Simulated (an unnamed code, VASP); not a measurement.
# Be3N2 in two plane-wave programs, part 2 of 2

Aim: how closely do two programs agree when they are given the same cell, functional and k mesh? Of the first pair: The cell is taken from a series of runs on this material, whose earlier steps may have relaxed, scaled, displaced or heated it; both programs get it as it stands.

VASP 6.6.1 and the unnamed code.

So far: Set-up; VASP: relaxation of cell and atoms, PBEsol, pair 1; the unnamed code: relaxation of cell and atoms, PBEsol, pair 1; Differences.

### Step 5. The unnamed code: relaxation of cell and atoms, PBEsol, pair 2

Level of this step: the unnamed code beside VASP: Kohn-Sham DFT, plane waves, PBEsol (unnamed code).

The relaxed volume is the usual yardstick between codes: in a stiff, nearly cubic crystal its relative difference is about their pressure difference at one cell divided by the bulk modulus.

The cell is taken from a series of runs on this material, whose earlier steps may have relaxed, scaled, displaced or heated it; both programs get it as it stands.

input.yaml reads:

```yaml
crystal:
  lattice:
    - [2.3453494863, -1.4873846269, 0.0]
    - [2.3453494863, 1.4873846269, 0.0]
    - [-0.519829189, 0.0, 4.6523039957]
  atoms:
    - { symbol: Be, position: [0.8973930958, 0.1026069042, 0.5] }
    - { symbol: Be, position: [0.6731779181, 0.644982605, 0.8561808578] }
    - { symbol: Be, position: [0.355017395, 0.3268220819, 0.1438191422] }
    - { symbol: "N", position: [0.3341338809, 0.271111401, 0.7552778847] }
    - { symbol: "N", position: [0.728888599, 0.6658661191, 0.2447221153] }
kpoints:
  mp_grid: { grid: [8, 8, 6] }
hamiltonian:
  xc: pbesol
scf:
  occupations: { method: fixed }
output:
  forces: true
  stress: true
  eigenvalues: true
relax:
  adjacent_minimum: "off"
  f_tol: 0.001
  max_steps: 60
  cell: { stress_tol: 0.01 }
```

Run with:

```console
$ dft run input.yaml --threads 4 --pin off --max-ram 7168MiB --backend cpu --events-out ev --progress --plain --runs-dir out
```

Numbers of over 12 decimals in the logs are rounded to 6 here.

Log:

```text
[...]
Crystal: 5 atoms, lattice volume = 32.459 Å³
Basis set: ecut = 420 eV, 641 PW (Γ), exchange–correlation on 40×40×64 points (8 copies of the dense FFT grid, shifted against one another)
Bands: 13, of which v1, the nominal top of the filled ones, is band 8 counted from 1 (7 counted from 0)
Symmetry: 2 space group operations
[...]
k-points: 114 of 384 (time reversal used)
[...]
cell:  # Å, volume = 32.4585 Å³
    - [2.3453494863, -1.4873846269, 0.0]
    - [2.3453494863, 1.4873846269, 0.0]
    - [-0.519829189, 0.0, 4.6523039957]
  atoms:
    - { symbol: Be, position: [0.8973930958, 0.102607, 0.500000] }
    - { symbol: Be, position: [0.673178, 0.644982605, 0.856181] }
    - { symbol: Be, position: [0.355017395, 0.3268220819, 0.1438191422] }
    - { symbol: N, position: [0.3341338809, 0.271111401, 0.7552778847] }
    - { symbol: N, position: [0.728888599, 0.665866, 0.2447221153] }
[key lines of the parts left out:]
SCF converged after 5 iterations
Free energy (F): -1032.846619 eV
Fermi energy:    8.820457 eV
P = ⅓ Tr σ = 0.0008 GPa (0.008 kbar)
```

It took 3.8 s on 4 threads of Arm Neoverse V1, shared host; peak memory 0.36 GiB.

### Step 6. VASP: relaxation of cell and atoms, PBEsol, pair 2

The same cell, functional and mesh now go to VASP, with its own data sets.

INCAR reads:

```
SYSTEM = Be3N2
PREC = Accurate
ENCUT = 600
EDIFF = 1E-07
NELM = 120
ISMEAR = 0
SIGMA = 0.01
LREAL = .FALSE.
ALGO = Normal
GGA = PS
NBANDS = 14
LORBIT = 11
LWAVE = .FALSE.
LCHARG = .FALSE.
ISIF = 3
IBRION = 2
NSW = 80
EDIFFG = -0.005
LASPH = .TRUE.
GGA_COMPAT = .FALSE.
NELMIN = 4
EFERMI = MIDGAP
KPAR = 2
```

POSCAR reads:

```
Be3N2
1.0
    2.3453490000     -1.4873850000      0.0000000000
    2.3453490000      1.4873850000      0.0000000000
   -0.5198290000      0.0000000000      4.6523040000
Be N
3 2
Direct
    0.8973931824      0.1026070308      0.5000000000
    0.6731778680      0.6449827471      0.8561809374
    0.3550172529      0.3268221320      0.1438190626
    0.3341339622      0.2711112748      0.7552778150
    0.7288889384      0.6658662510      0.2447221850
```

KPOINTS reads:

```
Automatic mesh
0
Gamma
8 8 6
0 0 0
```

PAW data sets: Be and N (PBE family, release 64).

Run with:

```console
$ mpirun -np 2 vasp_std
```

Log:

```text
[banner, memory and clock lines left out]
running    2 mpi-ranks, on    1 nodes
[...]
[... a notice as in an earlier step ...]

 LDA part: xc-table for (Slater+PW92), standard interpolation
 POSCAR, INCAR and KPOINTS ok, starting setup
[...]
entering main loop
       N       E                     dE             d eps       ncg     rms          rms(c)
DAV:   1     0.546351284139E+02    0.54635E+02   -0.85868E+03  3192   0.120E+03
DAV:   2    -0.323510551093E+02   -0.86986E+02   -0.78115E+02  4508   0.270E+02
DAV:   3    -0.365036051415E+02   -0.41526E+01   -0.41192E+01  4506   0.576E+01
DAV:   4    -0.365514211716E+02   -0.47816E-01   -0.47791E-01  3792   0.685E+00
[...]
DAV:  11    -0.340459327041E+02   -0.91130E-05   -0.29378E-05  4098   0.480E-02    0.236E-02
DAV:  12    -0.340459326858E+02    0.18314E-07   -0.94506E-06  4296   0.248E-02    0.322E-03
DAV:  13    -0.340459327735E+02   -0.87735E-07   -0.44663E-07  4068   0.688E-03
   1 F= -.34045933E+02 E0= -.34045933E+02  d E =-.340459E+02
[... from here on, the cycles between the ionic steps are left out ...]
   2 F= -.34046037E+02 E0= -.34046037E+02  d E =-.103756E-03
   3 F= -.34046059E+02 E0= -.34046059E+02  d E =-.126524E-03
   4 F= -.34046069E+02 E0= -.34046069E+02  d E =-.972191E-05
   5 F= -.34046071E+02 E0= -.34046071E+02  d E =-.113507E-04
   6 F= -.34046078E+02 E0= -.34046078E+02  d E =-.746927E-05
   7 F= -.34046087E+02 E0= -.34046087E+02  d E =-.163950E-04
   8 F= -.34046094E+02 E0= -.34046094E+02  d E =-.681882E-05
 trial-energy change:   -0.000007  1 .order   -0.000007   -0.000012   -0.000002
 step:   1.5043(harm=  1.5043)  dis= 0.00051  next Energy=   -34.046094 (dE=-0.696E-05)
 reached required accuracy - stopping structural energy minimisation
```

Hardware: 2 MPI ranks of Intel Xeon Platinum 8488C (Sapphire Rapids), shared host.

OUTCAR, selected parts (step 6):

```text
  Total        0.0071665     -0.0005327     -0.0022916      0.0000000      0.0000000      0.0048123
  in kB        0.3531321     -0.0262514     -0.1129213      0.0000000      0.0000000      0.2371262
  external PRESSURE =       0.0713198 kB  Pullay stress =       0.0000000 kB

 POSITION                                       TOTAL-FORCE (eV/Angst)
 -----------------------------------------------------------------------------------
      2.08912     -1.18535      2.32935         0.000000     -0.000725      0.000000
      2.65257     -0.04164      3.98695         0.000568      0.001600      0.001850
      1.52566     -0.04164      0.67174        -0.000568      0.001600     -0.001850
      1.03168     -0.09232      3.51675         0.000037     -0.001237      0.001515
      3.14656     -0.09232      1.14195        -0.000037     -0.001237     -0.001515
 -----------------------------------------------------------------------------------
    total drift:                               -0.000655     -0.000037      0.000022

  FREE ENERGIE OF THE ION-ELECTRON SYSTEM (eV)
  ---------------------------------------------------
  free  energy   TOTEN  =       -34.0460938620 eV

  energy  without entropy=      -34.0460938620  energy(sigma->0) =      -34.04609386

[... 2 parts as in an earlier step ...]

[... 2 further parts left out ...]
[key lines of the parts left out:]
E-fermi :   8.5098
```

### Step 7. Side by side

Compared:

```csv
quantity,unnamed code,VASP,difference
volume (Å³),32.46,32.51,-0.17 %
"edge a after relaxation, in the typed setting (Å)",2.777,2.779,-0.07 %
"edge c after relaxation, in the typed setting (Å)",4.681,4.684,-0.07 %
```

### Step 8. The unnamed code: relaxation of cell and atoms, PBEsol, pair 3

The relaxed volume is the usual yardstick between codes: in a stiff, nearly cubic crystal its relative difference is about their pressure difference at one cell divided by the bulk modulus. This pair takes another cell of the material, with 10 atoms against 5 for the pair before.

The two relaxations start from unlike cells of this crystal, so only their ends are compared.

input.yaml reads:

```yaml
crystal:
  lattice:
    - [2.8050806161, 0.0, 0.0]
    - [-1.0e-10, 4.8585421464, 0.0]
    - [1.402540308, 2.4292710732, 4.6328422625]
  atoms:
    - { symbol: Be, position: [0.1140787178, 0.0, 0.0] }
    - { symbol: Be, position: [0.3859212822, 0.5, 0.0] }
    - { symbol: Be, position: [0.1405206405, 0.8421270203, 0.6490792928] }
    - { symbol: Be, position: [0.7104000667, 0.3421270203, 0.6490792928] }
    - { symbol: Be, position: [0.7895999333, 0.1578729797, 0.3509207072] }
    - { symbol: Be, position: [0.3594793595, 0.6578729797, 0.3509207072] }
    - { symbol: "N", position: [0.5939350242, 0.9595070632, 0.7476525402] }
    - { symbol: "N", position: [0.1584124356, 0.4595070632, 0.7476525402] }
    - { symbol: "N", position: [0.3415875644, 0.0404929368, 0.2523474598] }
    - { symbol: "N", position: [0.9060649758, 0.5404929368, 0.2523474598] }
kpoints:
  mp_grid: { grid: [8, 8, 8] }
hamiltonian:
  xc: pbesol
scf:
  occupations: { method: fixed }
output:
  forces: true
  stress: true
  eigenvalues: true
relax:
  adjacent_minimum: "off"
  f_tol: 0.002
  max_steps: 120
  cell: { stress_tol: 0.03 }
```

Run with:

```console
$ dft run input.yaml --threads 4 --pin off --max-ram 7168MiB --backend cpu --events-out ev --progress --plain --runs-dir out
```

Log:

```text
[...]
Crystal: 10 atoms, lattice volume = 63.139 Å³
Basis set: ecut = 420 eV, 1255 PW (Γ), exchange–correlation on 40×72×80 points (8 copies of the dense FFT grid, shifted against one another)
Bands: 26, of which v1, the nominal top of the filled ones, is band 16 counted from 1 (15 counted from 0)
Symmetry: 4 space group operations
[...]
k-points: 150 of 512
[...]
- { symbol: Be, position: [0.122167, 0.836596, 0.645150] }
    - { symbol: Be, position: [0.732683, 0.336596, 0.645150] }
    - { symbol: Be, position: [0.767317, 0.163404, 0.354850] }
    - { symbol: Be, position: [0.377833, 0.663404, 0.354850] }
    - { symbol: N, position: [0.582306, 0.933331, 0.742880] }
    - { symbol: N, position: [0.174814, 0.433331, 0.742880] }
    - { symbol: N, position: [0.325186, 0.066669, 0.257120] }
    - { symbol: N, position: [0.917694, 0.566669, 0.257120] }
[key lines of the parts left out:]
SCF converged after 4 iterations
Free energy (F): -2065.998163 eV
Fermi energy:    8.563651 eV
P = ⅓ Tr σ = -0.0003 GPa (-0.003 kbar)
```

Elapsed: 48 s, on 4 threads of Arm Neoverse V1, shared host; peak memory 0.52 GiB.

### Step 9. VASP: relaxation of cell and atoms, PBEsol, pair 3

Its own start cell and the same functional and mesh now go to VASP, with its own data sets.

INCAR: that of step 6 with these lines changed.

```diff
@@ -10,3 +10,3 @@
 GGA = PS
-NBANDS = 14
+NBANDS = 26
 LORBIT = 11
```

POSCAR reads:

```
Be3N2
1.0
    3.0010459575     -0.0000000165     -0.0000000015
   -0.0000000277      4.7116184947      0.2526196660
    1.5005224277      2.5981194682      4.7782109861
Be N
6 4
Direct
    0.1614634794      0.0000000000      1.0000000000
    0.3385363424      0.5000000000      0.0000000000
    0.1217403166      0.8364654054      0.6452985408
    0.7329611956      0.3364654054      0.6452985408
    0.7670386262      0.1635345946      0.3547014592
    0.3782598616      0.6635345946      0.3547014592
    0.5822203587      0.9330937625      0.7429237543
    0.1748556187      0.4330937625      0.7429237543
    0.3251442030      0.0669062375      0.2570762457
    0.9177794630      0.5669062375      0.2570762457
```

KPOINTS reads:

```
Automatic mesh
0
Gamma
8 8 8
0 0 0
```

Run with:

```console
$ mpirun -np 2 vasp_std
```

Log:

```text
[banner, memory and clock lines left out]
running    2 mpi-ranks, on    1 nodes
[...]
[... a notice as in an earlier step ...]

 LDA part: xc-table for (Slater+PW92), standard interpolation
 POSCAR, INCAR and KPOINTS ok, starting setup
[...]
entering main loop
       N       E                     dE             d eps       ncg     rms          rms(c)
DAV:   1     0.124183702213E+03    0.12418E+03   -0.16712E+04  7800   0.129E+03
DAV:   2    -0.635022238974E+02   -0.18769E+03   -0.17416E+03 10728   0.300E+02
DAV:   3    -0.733960867934E+02   -0.98939E+01   -0.98108E+01 10744   0.667E+01
DAV:   4    -0.735358984704E+02   -0.13981E+00   -0.13954E+00 10280   0.910E+00
[...]
DAV:  12    -0.683958911448E+02    0.10918E-05   -0.47375E-05 10698   0.405E-02    0.856E-03
DAV:  13    -0.683958907721E+02    0.37267E-06   -0.26304E-06  9810   0.116E-02    0.359E-03
DAV:  14    -0.683958907441E+02    0.28024E-07   -0.34497E-07  9730   0.368E-03
   1 F= -.68395891E+02 E0= -.68395891E+02  d E =-.683959E+02
[...]
N       E                     dE             d eps       ncg     rms          rms(c)
DAV:   1    -0.683959316277E+02   -0.40856E-04   -0.11948E-03  8472   0.222E-01    0.314E-02
DAV:   2    -0.683959090627E+02    0.22565E-04   -0.55229E-05 10662   0.555E-02    0.105E-02
DAV:   3    -0.683959082191E+02    0.84354E-06   -0.10418E-05  9490   0.186E-02    0.344E-03
DAV:   4    -0.683959081232E+02    0.95874E-07   -0.11189E-06 10374   0.673E-03    0.203E-03
DAV:   5    -0.683959082297E+02   -0.10643E-06   -0.22311E-07  5920   0.303E-03    0.531E-04
DAV:   6    -0.683959082623E+02   -0.32660E-07   -0.24854E-08  4782   0.153E-03
   2 F= -.68395908E+02 E0= -.68395908E+02  d E =-.175183E-04
 trial-energy change:   -0.000018  1 .order   -0.000017   -0.000030   -0.000004
 step:   1.1240(harm=  1.1433)  dis= 0.00022  next Energy=   -68.395908 (dE=-0.178E-04)
 reached required accuracy - stopping structural energy minimisation
```

Parts of OUTCAR (step 9):

```text
  Total       -0.0024048      0.0235965      0.0126629      0.0000000     -0.0165073     -0.0000000
  in kB       -0.0587668      0.5766460      0.3094528      0.0000000     -0.4034020     -0.0000000
  external PRESSURE =       0.2757773 kB  Pullay stress =       0.0000000 kB

 POSITION                                       TOTAL-FORCE (eV/Angst)
 -----------------------------------------------------------------------------------
      0.48460     -0.00000     -0.00000         0.000253     -0.000000     -0.000000
      1.01555      2.35559      0.12606        -0.000253      0.000000      0.000000
      1.33350      5.61680      3.29360         0.002220      0.000839     -0.000271
      3.16697      3.26120      3.16753        -0.002220      0.000839     -0.000271
      2.83365      1.69183      1.73577         0.002220     -0.000839      0.000271
      1.66681      4.04742      1.86184        -0.002220     -0.000839      0.000271
      2.86145      6.32582      3.78443         0.001971      0.002182      0.001293
      1.63901      3.97022      3.65837        -0.001971      0.002182      0.001293
      1.36129      0.98280      1.24494         0.001971     -0.002182     -0.001293
      3.13917      3.33840      1.37100        -0.001971     -0.002182     -0.001293
 -----------------------------------------------------------------------------------
    total drift:                               -0.000215     -0.000091     -0.000075

  FREE ENERGIE OF THE ION-ELECTRON SYSTEM (eV)
  ---------------------------------------------------
  free  energy   TOTEN  =       -68.3959082623 eV

  energy  without entropy=      -68.3959082623  energy(sigma->0) =      -68.39590826

[... 1 part as in an earlier step ...]

[... 3 further parts left out ...]
[key lines of the parts left out:]
E-fermi :   8.2548
```

### Step 10. Differences

The two programs side by side:

```csv
quantity,unnamed code,VASP,difference
volume (Å³),65.42,65.56,-0.21 %
"edge a after relaxation, in the typed setting (Å)",2.998,3.000,-0.07 %
"edge b after relaxation, in the typed setting (Å)",4.715,4.718,-0.06 %
"edge c after relaxation, in the typed setting (Å)",5.635,5.641,-0.10 %
```

### Step 11. Results

```
difference in volume (relaxation of cell and atoms, PBEsol, pair 1) : -0.17 %
difference in volume (relaxation of cell and atoms, PBEsol, pair 2) : -0.17 %
difference in volume (relaxation of cell and atoms, PBEsol, pair 3) : -0.21 %
```

What this shows: The difference in volume is -0.21 % (relaxation of cell and atoms, PBEsol, pair 3), within the 1.2 % picked in this series as the mark of a large difference, as far as the stopping tolerances let one tell. 5 further pairs of this series are not shown here. Such differences can come from data sets, numerical settings and the points named under the comparisons, not from the functional's error against experiment.

[Lines on the potential files, build, host, timing and source positions are cut from VASP's logs without a mark.]

[Logs are printed without paths, hosts, clocks, repeated set-up lines and the standing remarks that a program may print on its own settings, such as how far it seeks lower states.]

[Hosts, paths, dates, database ids (printed as entryN), source tags and the programs' standing remarks are cut or masked in the printed files.]

[VASP runs that did not converge can be left out without a line of their own.]
